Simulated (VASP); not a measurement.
# CsPbI2Br (P1) in VASP: single point with PBE

Aim: the single point of CsPbI2Br with PBE.

All numbers are computed with VASP 6.6.1; they aren't measurements. Logs are shortened: lines on timing, memory, paths and dates and some standing lists are left out, and cuts for length are marked.

**1. The cell of the first run**

The typed cell holds 5 atoms: a = 6.321 Å, b = 6.322 Å, c = 5.956 Å, α = 90.07°, β = 89.93°, γ = 90.44°.

**2. Single point, PBE (atoms moved at random and the cell strained at random)**

File INCAR:

```
ALGO     = Normal         # electronic algorithm
EDIFF    = 1E-6           # SCF threshold, eV
ENCUT    = 520            # plane-wave cutoff, eV
GGA      = PE             # functional
ISIF     = 2              # what is computed and relaxed
ISMEAR   = 0              # smearing method
LASPH    = T              # aspherical terms in the spheres
LCHARG   = F              # write CHGCAR
LREAL    = F              # projectors in reciprocal space
LWAVE    = F              # write WAVECAR
NBANDS   = 30             # bands
NELM     = 80             # most SCF steps
PREC     = Accurate       # precision mode
SIGMA    = 0.02           # smearing width, eV
```

File KPOINTS:

```
k-points
0
Gamma
  4 4 6
```

File POSCAR:

```
CsPbI2Br
1.0
    6.3209784781     -0.0244173837      0.0036976717
   -0.0244173837      6.3216160077     -0.0040164365
    0.0034580876     -0.0037561986      5.9564366466
Cs Pb I Br
1 1 2 1
Direct
    0.5021473513      0.4862892641      0.5160812583
    0.0071745688      0.0167756917     -0.0159604979
   -0.0034116063      0.4955892244     -0.0030877760
    0.4923987843     -0.0072420167      0.0053067482
    0.0016909019      0.0085894051      0.4976602675
```

Potentials or basis: VASP PAW PBE potentials, release 64 (Cs_sv, Pb_d, I, Br).

Launch:

```sh
> cat potpaw_PBE.64/Cs_sv/POTCAR potpaw_PBE.64/Pb_d/POTCAR potpaw_PBE.64/I/POTCAR potpaw_PBE.64/Br/POTCAR > POTCAR
> mpirun -np 1 vasp_std > vasp.out
```

OUTCAR:

```text
EDIFF = 1E-6
   ENCUT = 520
   GGA = PE
   ISIF = 2
   ISMEAR = 0
   LASPH = T
   LREAL = F
   NELM = 80
   PREC = Accurate

 ion  position               nearest neighbor table
   1  0.502  0.486  0.516-
   2  0.007  0.017  0.984-   5 2.90   3 3.03   5 3.06   4 3.07   4 3.26   3 3.30
   3  0.997  0.496  0.997-   2 3.03   2 3.30
   4  0.492  0.993  0.005-   2 3.07   2 3.26
   5  0.002  0.009  0.498-   2 2.90   2 3.06

  LATTYP: Found a triclinic cell.
 ALAT       =     6.3216644398
 B/A-ratio  =     1.4086690300
 C/A-ratio  =     0.9422263538
 COS(alpha) =     0.0000712286
 COS(beta)  =     0.0012681936
 COS(gamma) =     0.7044061240

  Lattice vectors:

 A1 = (  -0.0244173837,   6.3216160077,  -0.0040164365)
 A2 = (   6.2965610944,   6.2971986240,  -0.0003187648)
 A3 = (  -0.0034580876,   0.0037561986,  -5.9564366466)

Analysis of symmetry for initial positions (statically):
=====================================================================
 Subroutine PRICEL returns:
 Original cell was already a primitive cell.

 Routine SETGRP: Setting up the symmetry group for a
 triclinic supercell.

 Subroutine GETGRP returns: Found  1 space group operations
 (whereof  1 operations were pure point group operations)
 out of a pool of  2 trial point group operations.

The static configuration has the point symmetry C_1 .

Analysis of symmetry for dynamics (positions and initial velocities):
=====================================================================
 Subroutine PRICEL returns:
 Original cell was already a primitive cell.

 Routine SETGRP: Setting up the symmetry group for a
 triclinic supercell.

 Subroutine GETGRP returns: Found  1 space group operations
 (whereof  1 operations were pure point group operations)
 out of a pool of  2 trial point group operations.

The dynamic configuration has the point symmetry C_1 .

 Subroutine INISYM returns: Found  1 space group operations
 (whereof  1 operations are pure point group operations),
 and found     1 'primitive' translations

----------------------------------------------------------------------------------------

                                     Primitive cell

  volume of cell :     238.0083

  direct lattice vectors                    reciprocal lattice vectors
     6.320978478 -0.024417384  0.003697672     0.158205768  0.000611015 -0.000091463
    -0.024417384  6.321616008 -0.004016436     0.000611015  0.158189823  0.000099402
     0.003458088 -0.003756199  5.956436647    -0.000097800  0.000106288  0.167885734

  length of vectors
     6.321026721  6.321664440  5.956438835     0.158206975  0.158191034  0.167885796

  position of ions in fractional coordinates (direct lattice)
     0.502147351  0.486289264  0.516081258
     0.007174569  0.016775692  0.984039502
     0.996588394  0.495589224  0.996912224
     0.492398784  0.992757983  0.005306748
     0.001690902  0.008589405  0.497660268

  ion indices of the primitive-cell ions
   primitive index   ion index
                 1           1
                 2           2
                 3           3
                 4           4
                 5           5

----------------------------------------------------------------------------------------

 KPOINTS: k-points

Automatic generation of k-mesh.
 Grid dimensions read from file:
 generate k-points for:    4    4    6

 Generating k-lattice:

  Cartesian coordinates                     Fractional coordinates (reciprocal lattice)
     0.039551442  0.000152754 -0.000022866     0.250000000 -0.000000000  0.000000000
     0.000152754  0.039547456  0.000024850    -0.000000000  0.250000000 -0.000000000
    -0.000016300  0.000017715  0.027980956     0.000000000 -0.000000000  0.166666667

  Length of vectors
     0.039551744  0.039547759  0.027980966

  Shift w.r.t. Gamma in fractional coordinates (k-lattice)
     0.000000000  0.000000000  0.000000000

 Subroutine IBZKPT returns following result:
 ===========================================

 Found     52 irreducible k-points:

 Following reciprocal coordinates:
            Coordinates               Weight
  0.000000  0.000000  0.000000      1.000000
  0.250000 -0.000000  0.000000      2.000000
  0.500000 -0.000000  0.000000      1.000000
  0.000000  0.250000  0.000000      2.000000
  0.250000  0.250000  0.000000      2.000000
  0.500000  0.250000  0.000000      2.000000
[... 16 lines left out ...]
  0.000000 -0.250000  0.166667      2.000000
  0.250000 -0.250000  0.166667      2.000000
 [... further k-points ...]
   k-points           NKPTS =     52   k-points in BZ     NKDIM =     52   number of bands    NBANDS=     30
   number of dos      NEDOS =    301   number of ions     NIONS =      5
   total plane-waves  NPLWV = 110592
   dimension x,y,z NGX =    48 NGY =   48 NGZ =   48
   dimension x,y,z NGXF=    96 NGYF=   96 NGZF=   96
   ions per type =               1   1   2   1
   NGX,Y,Z   is equivalent  to a cutoff of  12.62, 12.62, 13.40 a.u.
   NGXF,Y,Z  is equivalent  to a cutoff of  25.25, 25.25, 26.79 a.u.
 SYSTEM =  unknown system
   PREC   = accura    normal or accurate (medium, high low for compatibility)
   ISTART =      0    job   : 0-new  1-cont  2-samecut
   ICHARG =      2    charge: 1-file 2-atom 10-const
   ISPIN  =      1    spin polarized calculation?
   LNONCOLLINEAR =      F non collinear calculations
   LSORBIT =      F    spin-orbit coupling
   LASPH  =      T    aspherical Exc in radial PAW
   ENCUT  =  520.0 eV  38.22 Ry    6.18 a.u.  11.75 11.75 11.08*2*pi/ulx,y,z
   NELM   =     80;   NELMIN=  2; NELMDL= -5     # of ELM steps
   EDIFF  = 0.1E-05   stopping-criterion for ELM
   LREAL  =      F    real-space projection
[... 7 lines left out ...]
   TEBEG  =    0.0;   TEEND  =   0.0 temperature during run
   PSTRESS=    0.0 pullay stress
   NELECT =      44.0000    total number of electrons
   NUPDOWN=      -1.0000    fix difference up-down
   EMIN   =  10.00;   EMAX   =-10.00  energy-range for DOS
   EFERMI =   0.00;   METHOD = LEGACY
   ISMEAR =     0;   SIGMA  =   0.02  broadening in eV -4-tet -1-fermi 0-gaus
   EFERMI_NEDOS =   21; number of points for ismear=-14 and -15
   IALGO  =     38    algorithm
   IMIX   =      4    mixing-type and parameters
     AMIX     =   0.40;   BMIX     =  1.00
     AMIX_MAG =   1.60;   BMIX_MAG =  1.00
  volume/ion in A,a.u.               =      47.60       321.23
  Fermi-wavevector in a.u.,A,eV,Ry     =   0.932599  1.762357 11.833547  0.869741
  Thomas-Fermi vector in A             =   2.059214
   LORBIT       =      0    0 simple, 1 ext, 2 COOP (PROOUT), +10 PAW based schemes
   GGA     = PE    functional components
   LHFCALC =     F    Hartree Fock is set to
   AEXX    =    0.0000 exact exchange contribution
   IVDW    =     0    specifies the selected vdW correction
   LEPSILON=     F    determine dielectric tensor
   LRPA    =     F    only Hartree local field effects (RPA)
 non-spin polarized calculation
 Gauss-broadening in eV      SIGMA  =   0.02
  energy-cutoff  :      520.00
  volume of cell :      238.01
 maximum number of plane-waves:      6454
   NGX = 23   NGY = 23   NGZ = 23

 number of electron      44.0000002 magnetization

 Free energy of the ion-electron system (eV)
  ---------------------------------------------------
  ext. energy  EPLUGINS =         0.00000000
  ---------------------------------------------------
  free energy    TOTEN  =       -14.59327245 eV

  energy without entropy =      -14.59327245  energy(sigma->0) =      -14.59327245

 E-fermi :   1.5963     XC(G=0):  -7.3836

 val. band max:        1.4620102340   @ k =   0.5000   0.5000   0.5000
 cond. band min:       2.9155474356   @ k =   0.5000   0.5000   0.5000
 fundamental gap:      1.4535372016
 Fermi energy:         1.5962596434

 k-point     1 :       0.0000    0.0000    0.0000
  band No.  band energies     occupation
      1     -19.9960      2.00000
      2     -15.2789      2.00000
      3     -15.2597      2.00000
      4     -15.1923      2.00000
      5     -15.1779      2.00000
      6     -15.1750      2.00000
[... 22 lines left out ...]
     29       7.1246      0.00000
     30       7.1712      0.00000

 k-point     2 :       0.2500   -0.0000    0.0000
  band No.  band energies     occupation
      1     -19.9958      2.00000
      2     -15.2781      2.00000
      3     -15.2545      2.00000
      4     -15.1926      2.00000
      5     -15.1781      2.00000
      6     -15.1751      2.00000
[... 22 lines left out ...]
     29       6.5024      0.00000
     30       7.1333      0.00000

 k-point     3 :       0.5000   -0.0000    0.0000
  band No.  band energies     occupation
      1     -19.9956      2.00000
      2     -15.2776      2.00000
      3     -15.2490      2.00000
      4     -15.1929      2.00000
      5     -15.1783      2.00000
      6     -15.1752      2.00000
[... 22 lines left out ...]
     29       6.6442      0.00000
     30       7.4561      0.00000

 k-point     4 :       0.0000    0.2500    0.0000
  band No.  band energies     occupation
      1     -19.9958      2.00000
      2     -15.2774      2.00000
      3     -15.2550      2.00000
      4     -15.1926      2.00000
      5     -15.1780      2.00000
      6     -15.1752      2.00000
[... 22 lines left out ...]
     29       6.4672      0.00000
     30       7.1030      0.00000

 k-point     5 :       0.2500    0.2500    0.0000
  band No.  band energies     occupation
      1     -19.9956      2.00000
      2     -15.2761      2.00000
      3     -15.2503      2.00000
      4     -15.1929      2.00000
      5     -15.1782      2.00000
      6     -15.1753      2.00000
[... 22 lines left out ...]
     29       6.8537      0.00000
     30       7.0028      0.00000
[... 526 lines left out ...]
     29       6.9341      0.00000
     30       7.0977      0.00000

 k-point    22 :      -0.2500    0.5000    0.1667
  band No.  band energies     occupation
      1     -19.9953      2.00000
      2     -15.2624      2.00000
      3     -15.2454      2.00000
      4     -15.1932      2.00000
      5     -15.1785      2.00000
      6     -15.1757      2.00000
[... 22 lines left out ...]
     29       7.1041      0.00000
     30       7.1622      0.00000

 k-point    23 :       0.0000   -0.2500    0.1667
  band No.  band energies     occupation
      1     -19.9956      2.00000
      2     -15.2654      2.00000
      3     -15.2549      2.00000
      4     -15.1926      2.00000
      5     -15.1782      2.00000
      6     -15.1754      2.00000
[... 22 lines left out ...]
     29       6.4989      0.00000
     30       6.9885      0.00000

 k-point    24 :       0.2500   -0.2500    0.1667
  band No.  band energies     occupation
      1     -19.9955      2.00000
      2     -15.2640      2.00000
      3     -15.2502      2.00000
      4     -15.1929      2.00000
      5     -15.1784      2.00000
      6     -15.1755      2.00000
[... 22 lines left out ...]
     29       7.0119      0.00000
     30       7.0659      0.00000

 [... further k-points ...]

------------------------ aborting loop because EDIFF is reached ----------------------------------------

  FORCE on cell =-STRESS in cart. coord.  units (eV):
  Direction    XX          YY          ZZ          XY          YZ          ZX
  --------------------------------------------------------------------------------------
  -------------------------------------------------------------------------------------
  Total        1.3075485      1.5449021      0.7184637      0.0302769     -0.0057449     -0.0064252
  in kB        8.8018960     10.3996663      4.8364116      0.2038118     -0.0386724     -0.0432517
  external PRESSURE =       8.0126580 kB  Pullay stress =       0.0000000 kB

 VOLUME and BASIS-vectors are now :
 -----------------------------------------------------------------------------
  energy-cutoff  :      520.00
  volume of cell :      238.01
      direct lattice vectors                 reciprocal lattice vectors
     6.320978478 -0.024417384  0.003697672     0.158205768  0.000611015 -0.000091463
    -0.024417384  6.321616008 -0.004016436     0.000611015  0.158189823  0.000099402
     0.003458088 -0.003756199  5.956436647    -0.000097800  0.000106288  0.167885734

 POSITION                                       TOTAL-FORCE (eV/Angst)
 -----------------------------------------------------------------------------------
      3.16397      3.05993      3.07391        -0.000623      0.000560     -0.026362
      0.04834      0.10218      5.86133        -0.147146     -0.236124      0.097314
      6.29076      3.10485      5.93974        -0.017103      0.254252      0.012404
      3.08822      6.26379      0.02944         0.180543     -0.019787      0.008044
      0.01220      0.05239      2.96425        -0.015672      0.001100     -0.091401
 -----------------------------------------------------------------------------------
    total drift:                                0.000090     -0.000257      0.000020

  FREE ENERGIE OF THE ION-ELECTRON SYSTEM (eV)
  ---------------------------------------------------
  free  energy   TOTEN  =       -14.5932724459 eV

  energy  without entropy=      -14.5932724459  energy(sigma->0) =      -14.59327245
```

Run time: 4.7 min. Hardware: 1 thread of Intel Xeon Platinum 8488C (Sapphire Rapids), shared host; peak memory 0.59 GiB.

What came out:

| Quantity | Value |
| --- | --- |
| Free energy | -14.5933 eV |
| Pressure | 0.8 GPa |
| Largest force | 0.295 eV/Å |
| Band gap on the k mesh | 1.45 eV |

Forces in eV/Å, atoms in the order of the input:
```
Cs  -0.001  0.001 -0.026
Pb  -0.147 -0.236  0.097
I   -0.017  0.254  0.012
I    0.181 -0.020  0.008
Br  -0.016  0.001 -0.091
```

Stress tensor (GPa, compression positive):
```
0.88 0.02 0.00
0.02 1.04 0.00
0.00 0.00 0.48
```

Levels at points of the mesh, in eV from the valence-band top:
```csv
k point,band 18,band 19,band 20,band 21,band 22,band 23,band 24,band 25,band 26,band 27
"(0.00, 0.00, 0.00)",-1.71,-1.46,-1.44,-1.43,-1.37,3.04,3.90,4.31,4.42,4.64
"(0.50, 0.00, 0.00)",-1.70,-1.68,-1.61,-1.51,-0.97,2.27,4.34,4.87,4.88,5.10
"(0.00, 0.50, 0.00)",-1.71,-1.68,-1.63,-1.49,-1.01,2.27,4.35,4.87,4.89,5.01
"(0.50, 0.50, 0.00)",-1.70,-1.68,-1.55,-1.00,-0.50,1.89,1.96,4.67,5.21,5.38
"(0.00, 0.00, 0.50)",-1.96,-1.63,-1.52,-1.46,-1.26,2.53,4.76,4.78,4.91,5.30
"(0.50, 0.00, 0.50)",-1.83,-1.77,-1.75,-1.15,-0.53,1.91,2.12,4.88,5.03,5.20
"(0.00, 0.50, 0.50)",-1.81,-1.79,-1.76,-1.16,-0.54,1.93,2.11,4.80,5.03,5.19
"(0.50, 0.50, 0.50)",-1.57,-1.14,-1.13,-0.97,0.00,1.45,1.53,1.60,4.06,4.93
```

Caveat: the cell differs from its parent crystal (atoms moved at random and the cell strained at random); spin-orbit coupling is left out, which moves the levels of the heavy elements. A k mesh can miss the band edges.
